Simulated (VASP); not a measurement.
# NbTe4 (P4/mcc) in VASP: single point with PBEsol

Aim: the single point of NbTe4 with PBEsol.

All numbers are computed with VASP 6.6.1; they aren't measurements. Logs are shortened: lines on timing, memory, paths and dates and some standing lists are left out, and cuts for length are marked.

**1. The cell of the first run**

Symmetry: P4/mcc, No. 124, tetragonal system. Conventional cell: a = 6.494 Å, b = 6.494 Å, c = 6.780 Å, α = 90.00°, β = 90.00°, γ = 90.00°. Within 3.8 Å of Nb (site symmetry 422) lie 8 Te at 2.87 Å and 2 Nb at 3.39 Å. Te (site symmetry m) has 2 Nb at 2.87 Å and 9 Te at 2.94 to 3.88 Å within 3.9 Å.

**2. Single point, PBEsol**

INCAR

```
SYSTEM = NbTe4
ALGO = Normal
EDIFF = 1E-6
ENCUT = 520
GGA = PS
ISIF = 2
ISMEAR = 0
LASPH = .True.
LCHARG = .False.
LREAL = .False.
LWAVE = .False.
NBANDS = 48
NELM = 60
PREC = Accurate
SIGMA = 0.1
```

KPOINTS

```
k-points
0
Gamma
  6 6 6
  0 0 0
```

POSCAR

```
NbTe4
1.0
    6.4936549622      0.0000000000      0.0000000000
    0.0000000000      6.4936549622      0.0000000000
    0.0000000000      0.0000000000      6.7798932687
Nb Te
2 8
Direct
    0.0000000000      0.0000000000      0.2500000000
    0.0000000000      0.0000000000      0.7500000000
    0.1446893959      0.3254938149      0.0000000000
    0.6745061851      0.1446893959      0.0000000000
    0.8553106041      0.6745061851      0.0000000000
    0.3254938149      0.8553106041      0.0000000000
    0.8553106041      0.3254938149      0.5000000000
    0.3254938149      0.1446893959      0.5000000000
    0.1446893959      0.6745061851      0.5000000000
    0.6745061851      0.8553106041      0.5000000000
```

Potentials or basis: VASP PAW PBE potentials, release 64 (Nb_sv, Te).

The run is started by

```sh
cat potpaw_PBE.64/Nb_sv/POTCAR potpaw_PBE.64/Te/POTCAR > POTCAR
mpirun -np 1 vasp_std > vasp.out
```

OUTCAR:

```text
SYSTEM = NbTe4
   EDIFF = 1E-6
   ENCUT = 520
   GGA = PS
   ISIF = 2
   ISMEAR = 0
   LASPH = .True.
   LREAL = .False.
   NELM = 60
   PREC = Accurate

 ion  position               nearest neighbor table
   1  0.000  0.000  0.250-   3 2.87   4 2.87   5 2.87   6 2.87   7 2.87   8 2.87   9 2.87  10 2.87

   2  0.000  0.000  0.750-   3 2.87   4 2.87   5 2.87   6 2.87   7 2.87   8 2.87   9 2.87  10 2.87

   3  0.145  0.325  0.000-   1 2.87   2 2.87   5 2.94   4 3.27   6 3.27   6 3.64   4 3.64
   4  0.675  0.145  0.000-   1 2.87   2 2.87   6 2.94   5 3.27   3 3.27   5 3.64   3 3.64
   5  0.855  0.675  0.000-   1 2.87   2 2.87   3 2.94   4 3.27   6 3.27   4 3.64   6 3.64
   6  0.325  0.855  0.000-   1 2.87   2 2.87   4 2.94   3 3.27   5 3.27   5 3.64   3 3.64
   7  0.855  0.325  0.500-   1 2.87   2 2.87   9 2.94   8 3.27  10 3.27  10 3.64   8 3.64
   8  0.325  0.145  0.500-   1 2.87   2 2.87  10 2.94   9 3.27   7 3.27   9 3.64   7 3.64
   9  0.145  0.675  0.500-   1 2.87   2 2.87   7 2.94   8 3.27  10 3.27  10 3.64   8 3.64
  10  0.675  0.855  0.500-   1 2.87   2 2.87   8 2.94   7 3.27   9 3.27   7 3.64   9 3.64

  LATTYP: Found a simple tetragonal cell.
 ALAT       =     6.4936549622
 C/A-ratio  =     1.0440796914

  Lattice vectors:

 A1 = (   6.4936549622,   0.0000000000,   0.0000000000)
 A2 = (   0.0000000000,   6.4936549622,   0.0000000000)
 A3 = (   0.0000000000,   0.0000000000,   6.7798932687)

Analysis of symmetry for initial positions (statically):
=====================================================================
 Subroutine PRICEL returns:
 Original cell was already a primitive cell.

 Routine SETGRP: Setting up the symmetry group for a
 simple tetragonal supercell.

 Subroutine GETGRP returns: Found 16 space group operations
 (whereof  8 operations were pure point group operations)
 out of a pool of 16 trial point group operations.

The static configuration has the point symmetry C_4h.
 The point group associated with its full space group is D_4h.

Analysis of symmetry for dynamics (positions and initial velocities):
=====================================================================
 Subroutine PRICEL returns:
 Original cell was already a primitive cell.

 Routine SETGRP: Setting up the symmetry group for a
 simple tetragonal supercell.

 Subroutine GETGRP returns: Found 16 space group operations
 (whereof  8 operations were pure point group operations)
 out of a pool of 16 trial point group operations.

The dynamic configuration has the point symmetry C_4h.
 The point group associated with its full space group is D_4h.

[... 124 lines left out ...]
   PSTRESS=    0.0 pullay stress
   NELECT =      74.0000    total number of electrons
   NUPDOWN=      -1.0000    fix difference up-down
   EMIN   =  10.00;   EMAX   =-10.00  energy-range for DOS
   EFERMI =   0.00;   METHOD = LEGACY
   ISMEAR =     0;   SIGMA  =   0.10  broadening in eV -4-tet -1-fermi 0-gaus
   EFERMI_NEDOS =   21; number of points for ismear=-14 and -15
   IALGO  =     38    algorithm
   IMIX   =      4    mixing-type and parameters
     AMIX     =   0.40;   BMIX     =  1.00
     AMIX_MAG =   1.60;   BMIX_MAG =  1.00
  volume/ion in A,a.u.               =      28.59       192.93
  Fermi-wavevector in a.u.,A,eV,Ry     =   1.043322  1.971592 14.810221  1.088521
  Thomas-Fermi vector in A             =   2.178026
   LORBIT       =      0    0 simple, 1 ext, 2 COOP (PROOUT), +10 PAW based schemes
   GGA     = PS    functional components
   LHFCALC =     F    Hartree Fock is set to
   AEXX    =    0.0000 exact exchange contribution
   IVDW    =     0    specifies the selected vdW correction
   LEPSILON=     F    determine dielectric tensor
   LRPA    =     F    only Hartree local field effects (RPA)
 non-spin polarized calculation
 Gauss-broadening in eV      SIGMA  =   0.10
  energy-cutoff  :      520.00
  volume of cell :      285.89
 maximum number of plane-waves:      7744
   NGX = 25   NGY = 25   NGZ = 25

 number of electron      74.0000000 magnetization

 Free energy of the ion-electron system (eV)
  ---------------------------------------------------
  ext. energy  EPLUGINS =         0.00000000
  ---------------------------------------------------
  free energy    TOTEN  =       -53.53990636 eV

  energy without entropy =      -53.52578945  energy(sigma->0) =      -53.53284791

 E-fermi :   7.5030     XC(G=0):  -9.8966

 val. band max:        7.4901086002   @ k =   0.5000   0.5000   0.3333
 cond. band min:       7.5110228439   @ k =   0.3333   0.1667   0.0000
 fundamental gap:      0.0209142437
 Fermi energy:         7.5030353877

 k-point     1 :       0.0000    0.0000    0.0000
  band No.  band energies     occupation
      1     -47.9055      2.00000
      2     -47.8909      2.00000
      3     -24.1741      2.00000
      4     -24.0203      2.00000
      5     -24.0203      2.00000
      6     -23.9883      2.00000
[... 1213 lines left out ...]
     47       9.6423      0.00000
     48       9.9225      0.00000

 [... further k-points ...]

------------------------ aborting loop because EDIFF is reached ----------------------------------------

  FORCE on cell =-STRESS in cart. coord.  units (eV):
  Direction    XX          YY          ZZ          XY          YZ          ZX
  --------------------------------------------------------------------------------------
  -------------------------------------------------------------------------------------
  Total        0.0890738      0.0890738     -0.0342657      0.0000000     -0.0000000      0.0000000
  in kB        0.4991825      0.4991825     -0.1920300      0.0000000     -0.0000000      0.0000000
  external PRESSURE =       0.2687784 kB  Pullay stress =       0.0000000 kB

 VOLUME and BASIS-vectors are now :
 -----------------------------------------------------------------------------
  energy-cutoff  :      520.00
  volume of cell :      285.89
      direct lattice vectors                 reciprocal lattice vectors
     6.493654962  0.000000000  0.000000000     0.153996479  0.000000000  0.000000000
     0.000000000  6.493654962  0.000000000     0.000000000  0.153996479  0.000000000
     0.000000000  0.000000000  6.779893269     0.000000000  0.000000000  0.147494947

 POSITION                                       TOTAL-FORCE (eV/Angst)
 -----------------------------------------------------------------------------------
      0.00000      0.00000      1.69497        -0.000000      0.000000     -0.000000
      0.00000      0.00000      5.08492        -0.000000      0.000000      0.000000
      0.93956      2.11364      0.00000         0.018640     -0.007367      0.000000
      4.38001      0.93956      0.00000         0.007367      0.018640     -0.000000
      5.55409      4.38001      0.00000        -0.018640      0.007367     -0.000000
      2.11364      5.55409      0.00000        -0.007367     -0.018640      0.000000
      5.55409      2.11364      3.38995        -0.018640     -0.007367     -0.000000
      2.11364      0.93956      3.38995        -0.007367      0.018640     -0.000000
      0.93956      4.38001      3.38995         0.018640      0.007367      0.000000
      4.38001      5.55409      3.38995         0.007367     -0.018640      0.000000
 -----------------------------------------------------------------------------------
    total drift:                                0.000000     -0.000000     -0.000000

  FREE ENERGIE OF THE ION-ELECTRON SYSTEM (eV)
  ---------------------------------------------------
  free  energy   TOTEN  =       -53.5399063638 eV

  energy  without entropy=      -53.5257894496  energy(sigma->0) =      -53.53284791
```

OSZICAR:

```text
N       E                     dE             d eps       ncg     rms          rms(c)
DAV:   1     0.548653818494E+03    0.54865E+03   -0.32191E+04  3984   0.134E+03
DAV:   2    -0.560400430613E-01   -0.54871E+03   -0.53262E+03  5288   0.358E+02
DAV:   3    -0.500438458739E+02   -0.49988E+02   -0.48806E+02  5304   0.970E+01
DAV:   4    -0.547796604473E+02   -0.47358E+01   -0.47040E+01  6920   0.320E+01
DAV:   5    -0.549490022646E+02   -0.16934E+00   -0.16912E+00  5976   0.407E+00    0.208E+01
DAV:   6    -0.539794068885E+02    0.96960E+00   -0.49619E+00  6280   0.113E+01    0.121E+01
DAV:   7    -0.538235323538E+02    0.15587E+00   -0.32594E+00  6528   0.825E+00    0.527E+00
DAV:   8    -0.535357042010E+02    0.28783E+00   -0.76811E-01  5984   0.486E+00    0.242E+00
DAV:   9    -0.535440321801E+02   -0.83280E-02   -0.15750E-01  6200   0.140E+00    0.996E-01
DAV:  10    -0.535401904242E+02    0.38418E-02   -0.38708E-02  5256   0.107E+00    0.592E-01
DAV:  11    -0.535399910942E+02    0.19933E-03   -0.39276E-03  5632   0.339E-01    0.730E-02
DAV:  12    -0.535398886691E+02    0.10243E-03   -0.59693E-04  6256   0.121E-01    0.379E-02
DAV:  13    -0.535399050418E+02   -0.16373E-04   -0.12835E-04  5656   0.492E-02    0.238E-02
DAV:  14    -0.535399060505E+02   -0.10087E-05   -0.13135E-05  5512   0.136E-02    0.152E-02
DAV:  15    -0.535399058458E+02    0.20462E-06   -0.10198E-05  5536   0.165E-02    0.209E-03
DAV:  16    -0.535399063638E+02   -0.51795E-06   -0.93826E-07  2800   0.440E-03
   1 F= -.53539906E+02 E0= -.53532848E+02  d E =-.141169E-01
```

It took 14 min on 1 thread of Intel Xeon Platinum 8259CL at 2.50GHz (Skylake/Cascade Lake), shared host; peak memory 0.59 GiB.

What came out:

```
Free energy            : -53.5399 eV
Pressure               : 0.0 GPa
Largest force          : 0.020 eV/Å
Band gap on the k mesh : zero (bands 37 and 38 overlap by 0.58 eV)
```

Forces on the atoms (eV/Å):
```
Nb   0.000  0.000  0.000
Nb   0.000  0.000  0.000
Te   0.019 -0.007  0.000
Te   0.007  0.019  0.000
Te  -0.019  0.007  0.000
Te  -0.007 -0.019  0.000
Te  -0.019 -0.007  0.000
Te  -0.007  0.019  0.000
Te   0.019  0.007  0.000
Te   0.007 -0.019  0.000
```

Caveat: the PAW data sets were made with another functional, which shifts forces and pressure a little; spin-orbit coupling is left out, which moves the levels of the heavy elements.

The gap in the log of VASP goes by the Fermi energy; the results here count the filled bands.